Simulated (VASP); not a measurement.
# TaAgO3 (P4/mmm) in VASP: a series of runs

TaAgO3 is run at these levels: PBEsol; tasks: single point.

Program: VASP 6.6.1. These are calculated values, not measurements. Logs are shortened: lines on timing, memory, paths and dates and some standing lists are left out, and cuts for length are marked.

### Step 1. The cell of the first run

Symmetry: P4/mmm, No. 123, tetragonal system. The conventional cell has a = 4.054 Å, b = 4.054 Å, c = 3.892 Å, α = 90.00°, β = 90.00°, γ = 90.00°. Ta (site symmetry 4/mmm) has 6 O at 1.95 to 2.03 Å within 2.6 Å. Ag (site symmetry 4/mmm) has 12 O at 2.81 to 2.87 Å and 8 Ta at 3.46 Å within 3.7 Å. Within 2.6 Å of O (site symmetry 4/mmm) lie 2 Ta at 1.95 Å. O (site symmetry mmm) has 2 Ta at 2.03 Å within 2.7 Å.

### Step 2. Single point, PBEsol

The input, INCAR:

```
SYSTEM = TaAgO3
PREC = Accurate
ENCUT = 520
EDIFF = 1E-7
ISMEAR = 0
SIGMA = 0.05
LREAL = .False.
LASPH = .True.
NELM = 100
ALGO = Normal
ISIF = 2
LWAVE = .False.
LCHARG = .True.
GGA = PS
LELF = .True.
LVHAR = .True.
NBANDS = 28
```

The input, KPOINTS:

```
Automatic mesh
0
Gamma
  8 8 8
  0 0 0
```

The input, POSCAR:

```
TaAgO3
1.0
    4.0541626992      0.0000000000      0.0000000000
    0.0000000000      4.0541626992      0.0000000000
    0.0000000000      0.0000000000      3.8919961912
Ta Ag O
1 1 3
Direct
    0.0000000000      0.0000000000      0.0000000000
    0.5000000000      0.5000000000      0.5000000000
    0.0000000000      0.0000000000      0.5000000000
    0.0000000000      0.5000000000      0.0000000000
    0.5000000000      0.0000000000      0.0000000000
```

Potentials or basis: VASP PAW PBE potentials, release 64 (Ta_pv, Ag, O).

On the command line:

```bash
> cat potpaw_PBE.64/Ta_pv/POTCAR potpaw_PBE.64/Ag/POTCAR potpaw_PBE.64/O/POTCAR > POTCAR
> mpirun -np 1 vasp_std > vasp.out
```

OUTCAR:

```text
SYSTEM = TaAgO3
   PREC = Accurate
   ENCUT = 520
   EDIFF = 1E-7
   ISMEAR = 0
   LREAL = .False.
   LASPH = .True.
   NELM = 100
   ISIF = 2
   GGA = PS

 ion  position               nearest neighbor table
   1  0.000  0.000  0.000-   3 1.95   3 1.95   5 2.03   4 2.03   4 2.03   5 2.03   2 3.46   2 3.46
                             2 3.46   2 3.46   2 3.46   2 3.46   2 3.46   2 3.46
   2  0.500  0.500  0.500-   1 3.46   1 3.46   1 3.46   1 3.46   1 3.46   1 3.46   1 3.46   1 3.46

   3  0.000  0.000  0.500-   1 1.95   1 1.95
   4  0.000  0.500  0.000-   1 2.03   1 2.03
   5  0.500  0.000  0.000-   1 2.03   1 2.03

  LATTYP: Found a simple tetragonal cell.
 ALAT       =     4.0541626992
 C/A-ratio  =     0.9600000000

  Lattice vectors:

 A1 = (   4.0541626992,   0.0000000000,   0.0000000000)
 A2 = (   0.0000000000,   4.0541626992,   0.0000000000)
 A3 = (   0.0000000000,   0.0000000000,   3.8919961912)

Analysis of symmetry for initial positions (statically):
=====================================================================
 Subroutine PRICEL returns:
 Original cell was already a primitive cell.

 Routine SETGRP: Setting up the symmetry group for a
 simple tetragonal supercell.

 Subroutine GETGRP returns: Found 16 space group operations
 (whereof 16 operations were pure point group operations)
 out of a pool of 16 trial point group operations.

The static configuration has the point symmetry D_4h.

Analysis of symmetry for dynamics (positions and initial velocities):
=====================================================================
 Subroutine PRICEL returns:
 Original cell was already a primitive cell.

 Routine SETGRP: Setting up the symmetry group for a
 simple tetragonal supercell.

 Subroutine GETGRP returns: Found 16 space group operations
 (whereof 16 operations were pure point group operations)
 out of a pool of 16 trial point group operations.

The dynamic configuration has the point symmetry D_4h.

 Subroutine INISYM returns: Found 16 space group operations
 (whereof 16 operations are pure point group operations),
 and found     1 'primitive' translations

----------------------------------------------------------------------------------------

                                     Primitive cell

  volume of cell :      63.9698

  direct lattice vectors                    reciprocal lattice vectors
     4.054162699  0.000000000  0.000000000     0.246660056  0.000000000  0.000000000
     0.000000000  4.054162699  0.000000000     0.000000000  0.246660056  0.000000000
     0.000000000  0.000000000  3.891996191     0.000000000  0.000000000  0.256937559

  length of vectors
     4.054162699  4.054162699  3.891996191     0.246660056  0.246660056  0.256937559

  position of ions in fractional coordinates (direct lattice)
     0.000000000  0.000000000  0.000000000
     0.500000000  0.500000000  0.500000000
     0.000000000  0.000000000  0.500000000
     0.000000000  0.500000000  0.000000000
     0.500000000  0.000000000  0.000000000

  ion indices of the primitive-cell ions
   primitive index   ion index
                 1           1
                 2           2
                 3           3
                 4           4
                 5           5

----------------------------------------------------------------------------------------

 KPOINTS: Automatic mesh

Automatic generation of k-mesh.
 Grid dimensions read from file:
 generate k-points for:    8    8    8

 Generating k-lattice:

  Cartesian coordinates                     Fractional coordinates (reciprocal lattice)
     0.030832507  0.000000000  0.000000000     0.125000000  0.000000000  0.000000000
     0.000000000  0.030832507  0.000000000     0.000000000  0.125000000  0.000000000
     0.000000000  0.000000000  0.032117195     0.000000000  0.000000000  0.125000000

  Length of vectors
     0.030832507  0.030832507  0.032117195

  Shift w.r.t. Gamma in fractional coordinates (k-lattice)
     0.000000000  0.000000000  0.000000000

 Subroutine IBZKPT returns following result:
 ===========================================

 Found     75 irreducible k-points:

 Following reciprocal coordinates:
            Coordinates               Weight
  0.000000  0.000000  0.000000      1.000000
  0.125000  0.000000  0.000000      4.000000
  0.250000  0.000000  0.000000      4.000000
  0.375000  0.000000  0.000000      4.000000
  0.500000  0.000000  0.000000      2.000000
  0.125000  0.125000  0.000000      4.000000
[... 16 lines left out ...]
  0.375000  0.125000  0.125000     16.000000
  0.500000  0.125000  0.125000      8.000000
 [... further k-points ...]
   k-points           NKPTS =     75   k-points in BZ     NKDIM =     75   number of bands    NBANDS=     28
   number of dos      NEDOS =    301   number of ions     NIONS =      5
   total plane-waves  NPLWV =  27000
   dimension x,y,z NGX =    30 NGY =   30 NGZ =   30
   dimension x,y,z NGXF=    60 NGYF=   60 NGZF=   60
   ions per type =               1   1   3
   NGX,Y,Z   is equivalent  to a cutoff of  12.30, 12.30, 12.81 a.u.
   NGXF,Y,Z  is equivalent  to a cutoff of  24.60, 24.60, 25.63 a.u.
 SYSTEM =  TaAgO3
   PREC   = accura    normal or accurate (medium, high low for compatibility)
   ISTART =      0    job   : 0-new  1-cont  2-samecut
   ICHARG =      2    charge: 1-file 2-atom 10-const
   ISPIN  =      1    spin polarized calculation?
   LNONCOLLINEAR =      F non collinear calculations
   LSORBIT =      F    spin-orbit coupling
   LASPH  =      T    aspherical Exc in radial PAW
   ENCUT  =  520.0 eV  38.22 Ry    6.18 a.u.   7.54  7.54  7.24*2*pi/ulx,y,z
   NELM   =    100;   NELMIN=  2; NELMDL= -5     # of ELM steps
   EDIFF  = 0.1E-06   stopping-criterion for ELM
   LREAL  =      F    real-space projection
   EDIFFG = 0.1E-05   stopping-criterion for IOM
   NSW    =      0    number of steps for IOM
   IBRION =     -1    ionic relax: 0-MD 1-quasi-New 2-CG
   NFREE  =      0    steps in history (QN), initial steepest desc. (CG)
   ISIF   =      2    stress and relaxation
   ISYM   =      2    0-nonsym 1-usesym 2-fastsym
   POTIM  = 0.5000    time-step for ionic-motion
   TEBEG  =    0.0;   TEEND  =   0.0 temperature during run
   PSTRESS=    0.0 pullay stress
   NELECT =      40.0000    total number of electrons
   NUPDOWN=      -1.0000    fix difference up-down
   EMIN   =  10.00;   EMAX   =-10.00  energy-range for DOS
   EFERMI =   0.00;   METHOD = LEGACY
   ISMEAR =     0;   SIGMA  =   0.05  broadening in eV -4-tet -1-fermi 0-gaus
   EFERMI_NEDOS =   21; number of points for ismear=-14 and -15
   IALGO  =     38    algorithm
   IMIX   =      4    mixing-type and parameters
     AMIX     =   0.40;   BMIX     =  1.00
     AMIX_MAG =   1.60;   BMIX_MAG =  1.00
  volume/ion in A,a.u.               =      12.79        86.34
  Fermi-wavevector in a.u.,A,eV,Ry     =   1.399920  2.645465 26.664374  1.959776
  Thomas-Fermi vector in A             =   2.522932
   LORBIT       =      0    0 simple, 1 ext, 2 COOP (PROOUT), +10 PAW based schemes
   GGA     = PS    functional components
   LHFCALC =     F    Hartree Fock is set to
   AEXX    =    0.0000 exact exchange contribution
   IVDW    =     0    specifies the selected vdW correction
   LEPSILON=     F    determine dielectric tensor
   LRPA    =     F    only Hartree local field effects (RPA)
 non-spin polarized calculation
 Gauss-broadening in eV      SIGMA  =   0.05
  energy-cutoff  :      520.00
  volume of cell :       63.97
 maximum number of plane-waves:      1742
   NGX = 15   NGY = 15   NGZ = 15

 number of electron      39.9999992 magnetization

 Free energy of the ion-electron system (eV)
  ---------------------------------------------------
  ext. energy  EPLUGINS =         0.00000000
  ---------------------------------------------------
  free energy    TOTEN  =       -41.25044612 eV

  energy without entropy =      -41.25044612  energy(sigma->0) =      -41.25044612

 E-fermi :   3.5253     XC(G=0): -11.5580

 val. band max:        3.2817342583   @ k =   0.5000   0.5000   0.0000
 cond. band min:       4.7686314309   @ k =   0.0000   0.0000   0.0000
 fundamental gap:      1.4868971727
 Fermi energy:         3.5252745549

 k-point     1 :       0.0000    0.0000    0.0000
  band No.  band energies     occupation
      1     -31.2813      2.00000
      2     -31.2213      2.00000
      3     -31.2213      2.00000
      4     -14.7681      2.00000
      5     -13.9393      2.00000
      6     -13.6839      2.00000
[... 20 lines left out ...]
     27      14.8282      0.00000
     28      14.8282      0.00000

 k-point     2 :       0.1250    0.0000    0.0000
  band No.  band energies     occupation
      1     -31.2810      2.00000
      2     -31.2320      2.00000
      3     -31.2209      2.00000
      4     -14.7271      2.00000
      5     -13.9014      2.00000
      6     -13.6242      2.00000
[... 20 lines left out ...]
     27      13.4986      0.00000
     28      14.7747      0.00000

 k-point     3 :       0.2500    0.0000    0.0000
  band No.  band energies     occupation
      1     -31.2800      2.00000
      2     -31.2575      2.00000
      3     -31.2200      2.00000
      4     -14.6477      2.00000
      5     -13.8459      2.00000
      6     -13.4053      2.00000
[... 20 lines left out ...]
     27      12.1742      0.00000
     28      14.6731      0.00000

 k-point     4 :       0.3750    0.0000    0.0000
  band No.  band energies     occupation
      1     -31.2829      2.00000
      2     -31.2791      2.00000
      3     -31.2191      2.00000
      4     -14.5889      2.00000
      5     -13.8170      2.00000
      6     -13.1059      2.00000
[... 578 lines left out ...]
     27      12.2806      0.00000
     28      13.5612      0.00000

 k-point    23 :       0.3750    0.1250    0.1250
  band No.  band energies     occupation
      1     -31.2967      2.00000
      2     -31.2816      2.00000
      3     -31.2289      2.00000
      4     -14.3904      2.00000
      5     -13.6993      2.00000
      6     -13.0918      2.00000
[... 20 lines left out ...]
     27      12.8156      0.00000
     28      13.5133      0.00000

 k-point    24 :       0.5000    0.1250    0.1250
  band No.  band energies     occupation
      1     -31.2963      2.00000
      2     -31.2920      2.00000
      3     -31.2286      2.00000
      4     -14.3707      2.00000
      5     -13.6903      2.00000
      6     -12.9477      2.00000
[... 20 lines left out ...]
     27      13.0956      0.00000
     28      13.4982      0.00000

 [... further k-points ...]

------------------------ aborting loop because EDIFF is reached ----------------------------------------

  FORCE on cell =-STRESS in cart. coord.  units (eV):
  Direction    XX          YY          ZZ          XY          YZ          ZX
  --------------------------------------------------------------------------------------
  -------------------------------------------------------------------------------------
  Total       -4.3132551     -4.3132551      1.0676792      0.0000000      0.0000000      0.0000000
  in kB     -108.0291537   -108.0291537     26.7409370      0.0000000      0.0000000      0.0000000
  external PRESSURE =     -63.1057901 kB  Pullay stress =       0.0000000 kB

 VOLUME and BASIS-vectors are now :
 -----------------------------------------------------------------------------
  energy-cutoff  :      520.00
  volume of cell :       63.97
      direct lattice vectors                 reciprocal lattice vectors
     4.054162699  0.000000000  0.000000000     0.246660056  0.000000000  0.000000000
     0.000000000  4.054162699  0.000000000     0.000000000  0.246660056  0.000000000
     0.000000000  0.000000000  3.891996191     0.000000000  0.000000000  0.256937559

 POSITION                                       TOTAL-FORCE (eV/Angst)
 -----------------------------------------------------------------------------------
      0.00000      0.00000      0.00000         0.000000      0.000000      0.000000
      2.02708      2.02708      1.94600         0.000000      0.000000      0.000000
      0.00000      0.00000      1.94600         0.000000      0.000000      0.000000
      0.00000      2.02708      0.00000         0.000000      0.000000      0.000000
      2.02708      0.00000      0.00000         0.000000      0.000000      0.000000
 -----------------------------------------------------------------------------------
    total drift:                                0.000000     -0.000000      0.000000

  FREE ENERGIE OF THE ION-ELECTRON SYSTEM (eV)
  ---------------------------------------------------
  free  energy   TOTEN  =       -41.2504461153 eV

  energy  without entropy=      -41.2504461153  energy(sigma->0) =      -41.25044612
```

Run time: 2.6 min. Hardware: 1 thread of Oxide Virtual Turin-like, shared host; peak memory 0.23 GiB.

What came out:

```yaml
Free_energy: -41.2504 eV
Pressure: -6.3 GPa
Band_gap_on_the_k_mesh: 1.49 eV (least direct gap 1.98 eV)
```

Stress tensor (GPa, compression positive):
```
-10.80   0.00   0.00
  0.00 -10.80   0.00
  0.00   0.00   2.67
```

Levels at points of the mesh, in eV from the valence-band top:
| k point | band 18 | band 19 | band 20 | band 21 | band 22 | band 23 |
| --- | --- | --- | --- | --- | --- | --- |
| (0.00, 0.00, 0.00) | -1.17 | -1.17 | -1.13 | 1.49 | 2.04 | 2.04 |
| (0.50, 0.00, 0.00) | -0.44 | -0.37 | -0.16 | 1.88 | 4.34 | 4.36 |
| (0.50, 0.50, 0.00) | -0.57 | -0.57 | 0.00 | 4.41 | 4.41 | 5.10 |
| (0.00, 0.00, 0.50) | -0.19 | -0.11 | -0.11 | 1.87 | 4.91 | 4.91 |
| (0.50, 0.00, 0.50) | -0.80 | -0.51 | -0.10 | 4.42 | 4.97 | 5.04 |
| (0.50, 0.50, 0.50) | -0.41 | -0.41 | -0.39 | 3.25 | 5.69 | 6.10 |

Caveat: the stress differs along the axes, from -11 to 3 GPa; the PAW data sets were made with another functional, which shifts forces and pressure a little; spin-orbit coupling is left out, which moves the levels of the heavy elements. A k mesh can miss the band edges.

### Step 3. Single point, PBEsol

The input, INCAR:

```
SYSTEM = TaAgO3
  PREC = Accurate
  ENCUT = 520
  EDIFF = 1E-6
  ISMEAR = 0
  SIGMA = 0.05
  LREAL = .FALSE.
  LASPH = .TRUE.
  NELM = 60
  ALGO = Normal
  ISIF = 2
  LWAVE = .FALSE.
  LCHARG = .FALSE.
  GGA = PS
  NBANDS = 28
```

The input, KPOINTS:

```
Automatic mesh
0
G
  8 8 8
  0 0 0
```

Changes to POSCAR since step 2:

```diff
@@ -2,5 +2,5 @@
 1.0
-    4.0541626992      0.0000000000      0.0000000000
-    0.0000000000      4.0541626992      0.0000000000
-    0.0000000000      0.0000000000      3.8919961912
+    3.9348527503      0.0000000000      0.0000000000
+    0.0000000000      3.9348527503      0.0000000000
+    0.0000000000      0.0000000000      4.1315953878
 Ta Ag O
```

Potentials or basis: VASP PAW PBE potentials, release 64 (Ta_pv, Ag, O).

On the command line:

```bash
> cat potpaw_PBE.64/Ta_pv/POTCAR potpaw_PBE.64/Ag/POTCAR potpaw_PBE.64/O/POTCAR > POTCAR
> mpirun -np 1 vasp_std > vasp.out
```

It took 3 min on 1 thread of Oxide Virtual Turin-like, shared host; peak memory 0.23 GiB.

Results (log left out):

| Item | Value |
| --- | --- |
| Free energy | -41.2313 eV |
| Pressure | -6.1 GPa |
| Band gap on the k mesh | 1.47 eV (least direct gap 1.86 eV) |

Stress tensor (GPa, compression positive):
```
 -1.57   0.00   0.00
  0.00  -1.57   0.00
  0.00   0.00 -15.09
```

Levels at points of the mesh, in eV from the valence-band top:
```
           k point  band 16  band 17  band 18  band 19  band 20  band 21  band 22  band 23  band 24  band 25
(0.00, 0.00, 0.00)    -1.39    -1.39    -1.20    -1.15    -1.15     1.47     2.02     2.03     2.03     5.82
(0.50, 0.00, 0.00)    -1.55    -1.40    -0.35    -0.26     0.00     1.86     4.73     4.75     4.87     5.47
(0.50, 0.50, 0.00)    -1.41    -1.30    -0.72    -0.72    -0.14     4.81     4.81     4.96     6.31     6.45
(0.00, 0.00, 0.50)    -1.51    -1.48    -0.46    -0.40    -0.40     1.88     4.10     4.10     4.49     6.07
(0.50, 0.00, 0.50)    -1.43    -1.33    -0.78    -0.41    -0.06     4.17     4.80     5.10     5.88     7.67
(0.50, 0.50, 0.50)    -1.37    -1.30    -0.43    -0.43    -0.40     3.24     5.82     5.82     6.25     9.98
```

Caveat: the stress differs along the axes, from -15 to -2 GPa; the PAW data sets were made with another functional, which shifts forces and pressure a little; spin-orbit coupling is left out, which moves the levels of the heavy elements. A k mesh can miss the band edges.
